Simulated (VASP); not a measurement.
MnF2 (rutile): computed properties

Calculation: r2SCAN meta-GGA, VASP's PBE PAW potentials (set 64) (plane waves; VASP 6.6.1).

```
Quantity                                                                                                          Result
---------------------------------------------  -------------------------------------------------------------------------
space group                                                                                               P4_2/mnm (136)
cell                                           a = 4.862 Å, b = 4.862 Å, c = 3.300 Å, α = 90.00°, β = 90.00°, γ = 90.00°
volume per atom                                                                                           13.00 Å^3/atom
band gap (over mesh and band path)                                                                               3.01 eV
smallest direct gap (over mesh and band path)                                                                    3.06 eV
cell moment                                                                                                      0.00 μB
band-edge character                                                                                     indirect, X to Γ
density                                                                                                       3.96 g/cm³
mean ε∞ (independent particles)                                                                                     2.42
```

```yaml
crystal:
  lattice:
    - [4.86161, 0.00000, 0.00000]
    - [0.00000, 4.86161, 0.00000]
    - [0.00000, 0.00000, 3.30031]
  atoms:
    - { symbol: Mn, position: [0.00000, 0.00000, 0.00000], spin: 4.6 }
    - { symbol: Mn, position: [0.50000, 0.50000, 0.50000], spin: -4.6 }
    - { symbol: F, position: [0.30411, 0.30411, 0.00000] }
    - { symbol: F, position: [0.80411, 0.19589, 0.50000] }
    - { symbol: F, position: [0.19589, 0.80411, 0.50000] }
    - { symbol: F, position: [0.69589, 0.69589, 0.00000] }
```

Measured: a 4.874 Å (computed value off by -0.2 %), c 3.311 Å (computed value off by -0.3 %), as given by Cinthia Antunes Corrêa et al., Physical Review B (2018), arXiv:1805.11339. The calculation is for a static lattice, while the measured a, c hold thermal and zero-point effects, which are part of the difference.

The compound is MnF2 in the rutile structure. It was relaxed first. Symmetry was kept, so distortions that lower it aren't found.
